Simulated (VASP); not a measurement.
# Si in VASP: further runs

Runs on Si. Level: PBE. Tasks: single point.

Program: VASP 6.6.1. These are calculated values, not measurements. Logs are shortened: lines on timing, memory, paths and dates and some standing lists are left out, and cuts for length are marked.

## (1) The cell of the first run

Symmetry: Fd-3m, No. 227, cubic system. The conventional cell has a = 5.444 Å, b = 5.444 Å, c = 5.444 Å, α = 90.00°, β = 90.00°, γ = 90.00°. Si (site symmetry -43m) has 4 Si at 2.36 Å within 3.1 Å.

## (2) Single point, PBE

File INCAR:

```
SYSTEM = Si
PREC = Accurate ; ENCUT = 520
EDIFF = 1E-7 ; ISMEAR = 0
SIGMA = 0.05 ; LREAL = .FALSE.
LASPH = .TRUE. ; NELM = 80
ALGO = Normal ; ISIF = 2
LWAVE = .FALSE. ; LCHARG = .FALSE.
GGA = PE ; NBANDS = 11
```

File KPOINTS:

```
Automatic mesh
0
G
  10 10 10
  0 0 0
```

File POSCAR:

```
Si
1.0
    0.0000000000      2.7218511865      2.7218511865
    2.7218511865      0.0000000000      2.7218511865
    2.7218511865      2.7218511865      0.0000000000
Si
2
Direct
    0.5000000000      0.5000000000      0.5000000000
    0.7500000000      0.7500000000      0.7500000000
```

Potentials or basis: VASP PAW PBE potentials, release 64 (Si).

Launch:

```
> cat potpaw_PBE.64/Si/POTCAR > POTCAR
> mpirun -np 1 vasp_std > vasp.out
```

OUTCAR:

```text
SYSTEM = Si
   PREC = Accurate
   ENCUT = 520
   EDIFF = 1E-7
   ISMEAR = 0
   LREAL = .FALSE.
   LASPH = .TRUE.
   NELM = 80
   ISIF = 2
   GGA = PE

 ion  position               nearest neighbor table
   1  0.500  0.500  0.500-   2 2.36   2 2.36   2 2.36   2 2.36
   2  0.750  0.750  0.750-   1 2.36   1 2.36   1 2.36   1 2.36

  LATTYP: Found a face centered cubic cell.
 ALAT       =     5.4437023730

  Lattice vectors:

 A1 = (   0.0000000000,   2.7218511865,   2.7218511865)
 A2 = (   2.7218511865,   0.0000000000,   2.7218511865)
 A3 = (   2.7218511865,   2.7218511865,   0.0000000000)

Analysis of symmetry for initial positions (statically):
=====================================================================
 Subroutine PRICEL returns:
 Original cell was already a primitive cell.

 Routine SETGRP: Setting up the symmetry group for a
 face centered cubic supercell.

 Subroutine GETGRP returns: Found 48 space group operations
 (whereof 24 operations were pure point group operations)
 out of a pool of 48 trial point group operations.

The static configuration has the point symmetry T_d .
 The point group associated with its full space group is O_h .

Analysis of symmetry for dynamics (positions and initial velocities):
=====================================================================
 Subroutine PRICEL returns:
 Original cell was already a primitive cell.

 Routine SETGRP: Setting up the symmetry group for a
 face centered cubic supercell.

 Subroutine GETGRP returns: Found 48 space group operations
 (whereof 24 operations were pure point group operations)
 out of a pool of 48 trial point group operations.

The dynamic configuration has the point symmetry T_d .
 The point group associated with its full space group is O_h .

 Subroutine INISYM returns: Found 48 space group operations
 (whereof 24 operations are pure point group operations),
 and found     1 'primitive' translations

----------------------------------------------------------------------------------------

                                     Primitive cell

  volume of cell :      40.3295

  direct lattice vectors                    reciprocal lattice vectors
     0.000000000  2.721851186  2.721851186    -0.183698507  0.183698507  0.183698507
     2.721851186  0.000000000  2.721851186     0.183698507 -0.183698507  0.183698507
     2.721851186  2.721851186  0.000000000     0.183698507  0.183698507 -0.183698507

  length of vectors
     3.849278863  3.849278863  3.849278863     0.318175148  0.318175148  0.318175148

  position of ions in fractional coordinates (direct lattice)
     0.500000000  0.500000000  0.500000000
     0.750000000  0.750000000  0.750000000

  ion indices of the primitive-cell ions
   primitive index   ion index
                 1           1
                 2           2

----------------------------------------------------------------------------------------

 KPOINTS: Automatic mesh

Automatic generation of k-mesh.
 Grid dimensions read from file:
 generate k-points for:   10   10   10

 Generating k-lattice:

  Cartesian coordinates                     Fractional coordinates (reciprocal lattice)
    -0.018369851  0.018369851  0.018369851     0.100000000  0.000000000  0.000000000
     0.018369851 -0.018369851  0.018369851     0.000000000  0.100000000  0.000000000
     0.018369851  0.018369851 -0.018369851     0.000000000  0.000000000  0.100000000

  Length of vectors
     0.031817515  0.031817515  0.031817515

  Shift w.r.t. Gamma in fractional coordinates (k-lattice)
     0.000000000  0.000000000  0.000000000

 Subroutine IBZKPT returns following result:
 ===========================================

 Found     47 irreducible k-points:

 Following reciprocal coordinates:
            Coordinates               Weight
  0.000000  0.000000  0.000000      1.000000
  0.100000  0.000000  0.000000      8.000000
  0.200000  0.000000  0.000000      8.000000
  0.300000  0.000000  0.000000      8.000000
  0.400000  0.000000  0.000000      8.000000
  0.500000  0.000000  0.000000      4.000000
[... 16 lines left out ...]
  0.300000  0.300000  0.000000      6.000000
  0.400000  0.300000  0.000000     24.000000
 [... further k-points ...]
   k-points           NKPTS =     47   k-points in BZ     NKDIM =     47   number of bands    NBANDS=     11
   number of dos      NEDOS =    301   number of ions     NIONS =      2
   total plane-waves  NPLWV =  27000
   dimension x,y,z NGX =    30 NGY =   30 NGZ =   30
   dimension x,y,z NGXF=    60 NGYF=   60 NGZF=   60
   ions per type =               2
   NGX,Y,Z   is equivalent  to a cutoff of  12.96, 12.96, 12.96 a.u.
   NGXF,Y,Z  is equivalent  to a cutoff of  25.91, 25.91, 25.91 a.u.
 SYSTEM =  Si
   PREC   = accura    normal or accurate (medium, high low for compatibility)
   ISTART =      0    job   : 0-new  1-cont  2-samecut
   ICHARG =      2    charge: 1-file 2-atom 10-const
   ISPIN  =      1    spin polarized calculation?
   LNONCOLLINEAR =      F non collinear calculations
   LSORBIT =      F    spin-orbit coupling
   LASPH  =      T    aspherical Exc in radial PAW
   ENCUT  =  520.0 eV  38.22 Ry    6.18 a.u.   7.16  7.16  7.16*2*pi/ulx,y,z
   NELM   =     80;   NELMIN=  2; NELMDL= -5     # of ELM steps
   EDIFF  = 0.1E-06   stopping-criterion for ELM
   LREAL  =      F    real-space projection
   EDIFFG = 0.1E-05   stopping-criterion for IOM
   NSW    =      0    number of steps for IOM
   IBRION =     -1    ionic relax: 0-MD 1-quasi-New 2-CG
   NFREE  =      0    steps in history (QN), initial steepest desc. (CG)
   ISIF   =      2    stress and relaxation
   ISYM   =      2    0-nonsym 1-usesym 2-fastsym
   POTIM  = 0.5000    time-step for ionic-motion
   TEBEG  =    0.0;   TEEND  =   0.0 temperature during run
   PSTRESS=    0.0 pullay stress
   NELECT =       8.0000    total number of electrons
   NUPDOWN=      -1.0000    fix difference up-down
   EMIN   =  10.00;   EMAX   =-10.00  energy-range for DOS
   EFERMI =   0.00;   METHOD = LEGACY
   ISMEAR =     0;   SIGMA  =   0.05  broadening in eV -4-tet -1-fermi 0-gaus
   EFERMI_NEDOS =   21; number of points for ismear=-14 and -15
   IALGO  =     38    algorithm
   IMIX   =      4    mixing-type and parameters
     AMIX     =   0.40;   BMIX     =  1.00
     AMIX_MAG =   1.60;   BMIX_MAG =  1.00
  volume/ion in A,a.u.               =      20.16       136.08
  Fermi-wavevector in a.u.,A,eV,Ry     =   0.954766  1.804247 12.402783  0.911579
  Thomas-Fermi vector in A             =   2.083543
   LORBIT       =      0    0 simple, 1 ext, 2 COOP (PROOUT), +10 PAW based schemes
   GGA     = PE    functional components
   LHFCALC =     F    Hartree Fock is set to
   AEXX    =    0.0000 exact exchange contribution
   IVDW    =     0    specifies the selected vdW correction
   LEPSILON=     F    determine dielectric tensor
   LRPA    =     F    only Hartree local field effects (RPA)
 non-spin polarized calculation
 Gauss-broadening in eV      SIGMA  =   0.05
  energy-cutoff  :      520.00
  volume of cell :       40.33
 maximum number of plane-waves:      1106
 NGX is ok and might be reduce to    30
   NGX = 15   NGY = 15   NGZ = 15

 number of electron       8.0000001 magnetization

 Free energy of the ion-electron system (eV)
  ---------------------------------------------------
  ext. energy  EPLUGINS =         0.00000000
  ---------------------------------------------------
  free energy    TOTEN  =       -10.84702671 eV

  energy without entropy =      -10.84702671  energy(sigma->0) =      -10.84702671

 E-fermi :   5.9766     XC(G=0):  -9.3808

 val. band max:        5.7536392289   @ k =   0.0000   0.0000   0.0000
 cond. band min:       6.3480220478   @ k =   0.4000   0.4000   0.0000
 fundamental gap:      0.5943828188
 Fermi energy:         5.9765964998

 k-point     1 :       0.0000    0.0000    0.0000
  band No.  band energies     occupation
      1      -6.1545      2.00000
      2       5.7536      2.00000
      3       5.7536      2.00000
      4       5.7536      2.00000
      5       8.3164      0.00000
      6       8.3164      0.00000
      7       8.3164      0.00000
      8       9.0449      0.00000
      9      13.4700      0.00000
     10      13.4700      0.00000
     11      13.6855      0.00000

 k-point     2 :       0.1000    0.0000    0.0000
  band No.  band energies     occupation
      1      -6.0244      2.00000
      2       4.6106      2.00000
      3       5.5570      2.00000
      4       5.5570      2.00000
      5       8.3129      0.00000
      6       8.6062      0.00000
      7       8.6062      0.00000
      8       9.9819      0.00000
      9      13.1161      0.00000
     10      13.1161      0.00000
     11      14.2206      0.00000

 k-point     3 :       0.2000    0.0000    0.0000
  band No.  band energies     occupation
      1      -5.6403      2.00000
      2       2.7563      2.00000
      3       5.1790      2.00000
      4       5.1790      2.00000
      5       7.9531      0.00000
      6       9.1119      0.00000
      7       9.1119      0.00000
      8      11.7491      0.00000
      9      12.8032      0.00000
     10      12.8032      0.00000
     11      14.8798      0.00000

 k-point     4 :       0.3000    0.0000    0.0000
  band No.  band energies     occupation
      1      -5.0291      2.00000
      2       0.9799      2.00000
      3       4.8459      2.00000
      4       4.8459      2.00000
      5       7.5908      0.00000
      6       9.2853      0.00000
      7       9.2853      0.00000
      8      13.3417      0.00000
      9      13.3417      0.00000
     10      13.3465      0.00000
     11      14.6369      0.00000

 k-point     5 :       0.4000    0.0000    0.0000
  band No.  band energies     occupation
      1      -4.2880      2.00000
      2      -0.4865      2.00000
      3       4.6345      2.00000
      4       4.6345      2.00000
      5       7.3511      0.00000
      6       9.1719      0.00000
      7       9.1719      0.00000
      8      13.5839      0.00000
      9      14.7231      0.00000
     10      14.7231      0.00000
     11      15.7900      0.00000
[... 211 lines left out ...]
 k-point    21 :      -0.3000    0.2000    0.0000
  band No.  band energies     occupation
      1      -4.1016      2.00000
      2       0.0608      2.00000
      3       2.3262      2.00000
      4       4.4474      2.00000
      5       8.2065      0.00000
      6      10.2771      0.00000
      7      10.3490      0.00000
      8      12.4382      0.00000
      9      12.5708      0.00000
     10      15.2781      0.00000
     11      17.6415      0.00000

 k-point    22 :      -0.2000    0.2000    0.0000
  band No.  band energies     occupation
      1      -4.8143      2.00000
      2       1.2905      2.00000
      3       2.7782      2.00000
      4       4.9141      2.00000
      5       8.6346      0.00000
      6       9.7392      0.00000
      7      10.0507      0.00000
      8      11.4686      0.00000
      9      11.8748      0.00000
     10      16.4374      0.00000
     11      16.4884      0.00000

 k-point    23 :       0.3000    0.3000    0.0000
  band No.  band energies     occupation
      1      -4.6148      2.00000
      2       1.3444      2.00000
      3       3.5422      2.00000
      4       3.5422      2.00000
      5       6.6261      0.00000
      6       8.1765      0.00000
      7      12.3790      0.00000
      8      12.3790      0.00000
      9      14.8084      0.00000
     10      15.2005      0.00000
     11      18.1759      0.00000

 k-point    24 :       0.4000    0.3000    0.0000
  band No.  band energies     occupation
      1      -4.0059      2.00000
      2       0.3446      2.00000
      3       2.9212      2.00000
      4       3.3386      2.00000
      5       6.8139      0.00000
      6       8.0065      0.00000
      7      12.6760      0.00000
      8      12.7996      0.00000
      9      16.2034      0.00000
     10      16.4485      0.00000
     11      17.8680      0.00000

 [... further k-points ...]

------------------------ aborting loop because EDIFF is reached ----------------------------------------

  FORCE on cell =-STRESS in cart. coord.  units (eV):
  Direction    XX          YY          ZZ          XY          YZ          ZX
  --------------------------------------------------------------------------------------
  -------------------------------------------------------------------------------------
  Total        0.3155392      0.3155392      0.3155392      0.0000000      0.0000000      0.0000000
  in kB       12.5354725     12.5354725     12.5354725      0.0000000      0.0000000      0.0000000
  external PRESSURE =      12.5354725 kB  Pullay stress =       0.0000000 kB

 VOLUME and BASIS-vectors are now :
 -----------------------------------------------------------------------------
  energy-cutoff  :      520.00
  volume of cell :       40.33
      direct lattice vectors                 reciprocal lattice vectors
     0.000000000  2.721851186  2.721851186    -0.183698507  0.183698507  0.183698507
     2.721851186  0.000000000  2.721851186     0.183698507 -0.183698507  0.183698507
     2.721851186  2.721851186  0.000000000     0.183698507  0.183698507 -0.183698507

 POSITION                                       TOTAL-FORCE (eV/Angst)
 -----------------------------------------------------------------------------------
      2.72185      2.72185      2.72185         0.000000      0.000000      0.000000
      4.08278      4.08278      4.08278        -0.000000     -0.000000     -0.000000
 -----------------------------------------------------------------------------------
    total drift:                                0.000000     -0.000000     -0.000000

  FREE ENERGIE OF THE ION-ELECTRON SYSTEM (eV)
  ---------------------------------------------------
  free  energy   TOTEN  =       -10.8470267122 eV

  energy  without entropy=      -10.8470267122  energy(sigma->0) =      -10.84702671
```

It took 29 s on 1 thread of Intel Xeon 8259CL, shared host; peak memory 0.16 GiB.

Results:

```yaml
Free_energy: -10.8470 eV
Pressure: 1.3 GPa
Band_gap_on_the_k_mesh: 0.59 eV, indirect (least direct gap 2.56 eV)
```

## (3) Single point, PBE

File INCAR:

```
SYSTEM = Si
ALGO = Normal ; EDIFF = 1E-7
ENCUT = 520 ; GGA = PE
ISIF = 2 ; ISMEAR = 0
LASPH = .True. ; LCHARG = .True.
LELF = .True. ; LREAL = .False.
LVHAR = .True. ; LWAVE = .False.
NBANDS = 11 ; NELM = 60
PREC = Accurate ; SIGMA = 0.05
```

File KPOINTS:

```
k-points
0
Gamma
  10 10 10
  0 0 0
```

Changes to POSCAR since step 2:

```diff
@@ -8,3 +8,3 @@
 Direct
-    0.5000000000      0.5000000000      0.5000000000
+    0.5018369851      0.5018369851      0.4981630149
     0.7500000000      0.7500000000      0.7500000000
```

Potentials or basis: VASP PAW PBE potentials, release 64 (Si).

Launch:

```
> cat potpaw_PBE.64/Si/POTCAR > POTCAR
> mpirun -np 1 vasp_std > vasp.out
```

Run time: 1.9 min. Hardware: 1 thread of Intel Xeon 8259CL, shared host; peak memory 0.2 GiB.

The run converged. Its results:

```yaml
Free_energy: -10.8464 eV
Pressure: 1.3 GPa
Largest_force: 0.134 eV/Å
Band_gap_on_the_k_mesh: 0.55 eV, indirect (least direct gap 2.49 eV)
```

Forces on the atoms (eV/Å):
```
Si   0.000  0.000 -0.134
Si   0.000  0.000  0.134
```

Stress tensor (GPa, compression positive):
```
1.26 0.38 0.00
0.38 1.26 0.00
0.00 0.00 1.25
```

Levels at points of the mesh, in eV from the valence-band top:
```csv
k point,band 1,band 2,band 3,band 4,band 5,band 6,band 7,band 8,band 9
"(0.00, 0.00, 0.00)",-11.96,-0.10,-0.05,0.00,2.49,2.51,2.54,3.24,7.67
"(0.50, 0.00, 0.00)",-9.65,-6.96,-1.27,-1.22,1.46,3.26,3.32,7.66,10.50
"(0.00, 0.00, 0.50)",-9.63,-7.00,-1.26,-1.21,1.47,3.27,3.33,7.68,10.46
"(0.50, 0.50, 0.00)",-7.87,-7.81,-2.90,-2.86,0.65,0.70,10.00,10.01,10.90
"(0.00, 0.50, 0.50)",-7.84,-7.84,-2.88,-2.88,0.68,0.68,10.01,10.01,10.90
```

A k mesh can miss the band edges.

## (4) Single point, PBE

File INCAR:

```
SYSTEM = Si
PREC     = Accurate       ! precision mode
ENCUT    = 520            ! plane-wave cutoff, eV
EDIFF    = 1E-7           ! SCF threshold, eV
ISMEAR   = 0              ! smearing method
SIGMA    = 0.05           ! smearing width, eV
LREAL    = .False.        ! projectors in reciprocal space
LASPH    = .True.         ! aspherical terms in the spheres
NELM     = 60             ! most SCF steps
ALGO     = Normal         ! electronic algorithm
ISIF     = 2              ! what is computed and relaxed
LWAVE    = .False.        ! write WAVECAR
LCHARG   = .False.        ! write CHGCAR
GGA      = PE             ! functional
NBANDS   = 11             ! bands
```

File KPOINTS:

```
Automatic mesh
0
Gamma
  10 10 10
  0 0 0
```

Changes to POSCAR since step 3:

```diff
@@ -8,3 +8,3 @@
 Direct
-    0.5018369851      0.5018369851      0.4981630149
+    0.4981630149      0.4981630149      0.5018369851
     0.7500000000      0.7500000000      0.7500000000
```

Launch:

```
> cat potpaw_PBE.64/Si/POTCAR > POTCAR
> mpirun -np 1 vasp_std > vasp.out
```

Run time: 2 min. Hardware: 1 thread of Intel Xeon 8259CL, shared host; peak memory 0.2 GiB.

Results (log left out):

```
Free energy            : -10.8464 eV
Pressure               : 1.3 GPa
Largest force          : 0.134 eV/Å
Band gap on the k mesh : 0.55 eV, indirect (least direct gap 2.49 eV)
```

Forces on the atoms (eV/Å):
```
Si   0.000  0.000  0.134
Si   0.000  0.000 -0.134
```

Stress tensor (GPa, compression positive):
```
 1.26 -0.38  0.00
-0.38  1.26  0.00
 0.00  0.00  1.25
```

Levels at points of the mesh, in eV from the valence-band top:
| k point | band 2 | band 3 | band 4 | band 5 | band 6 | band 7 |
| --- | --- | --- | --- | --- | --- | --- |
| (0.00, 0.00, 0.00) | -0.10 | -0.05 | 0.00 | 2.49 | 2.51 | 2.54 |
| (0.50, 0.00, 0.00) | -7.00 | -1.26 | -1.21 | 1.47 | 3.27 | 3.33 |
| (0.00, 0.00, 0.50) | -6.96 | -1.27 | -1.22 | 1.46 | 3.26 | 3.32 |
| (0.50, 0.50, 0.00) | -7.81 | -2.90 | -2.86 | 0.65 | 0.70 | 10.00 |
| (0.00, 0.50, 0.50) | -7.84 | -2.88 | -2.88 | 0.68 | 0.68 | 10.01 |

A k mesh can miss the band edges.
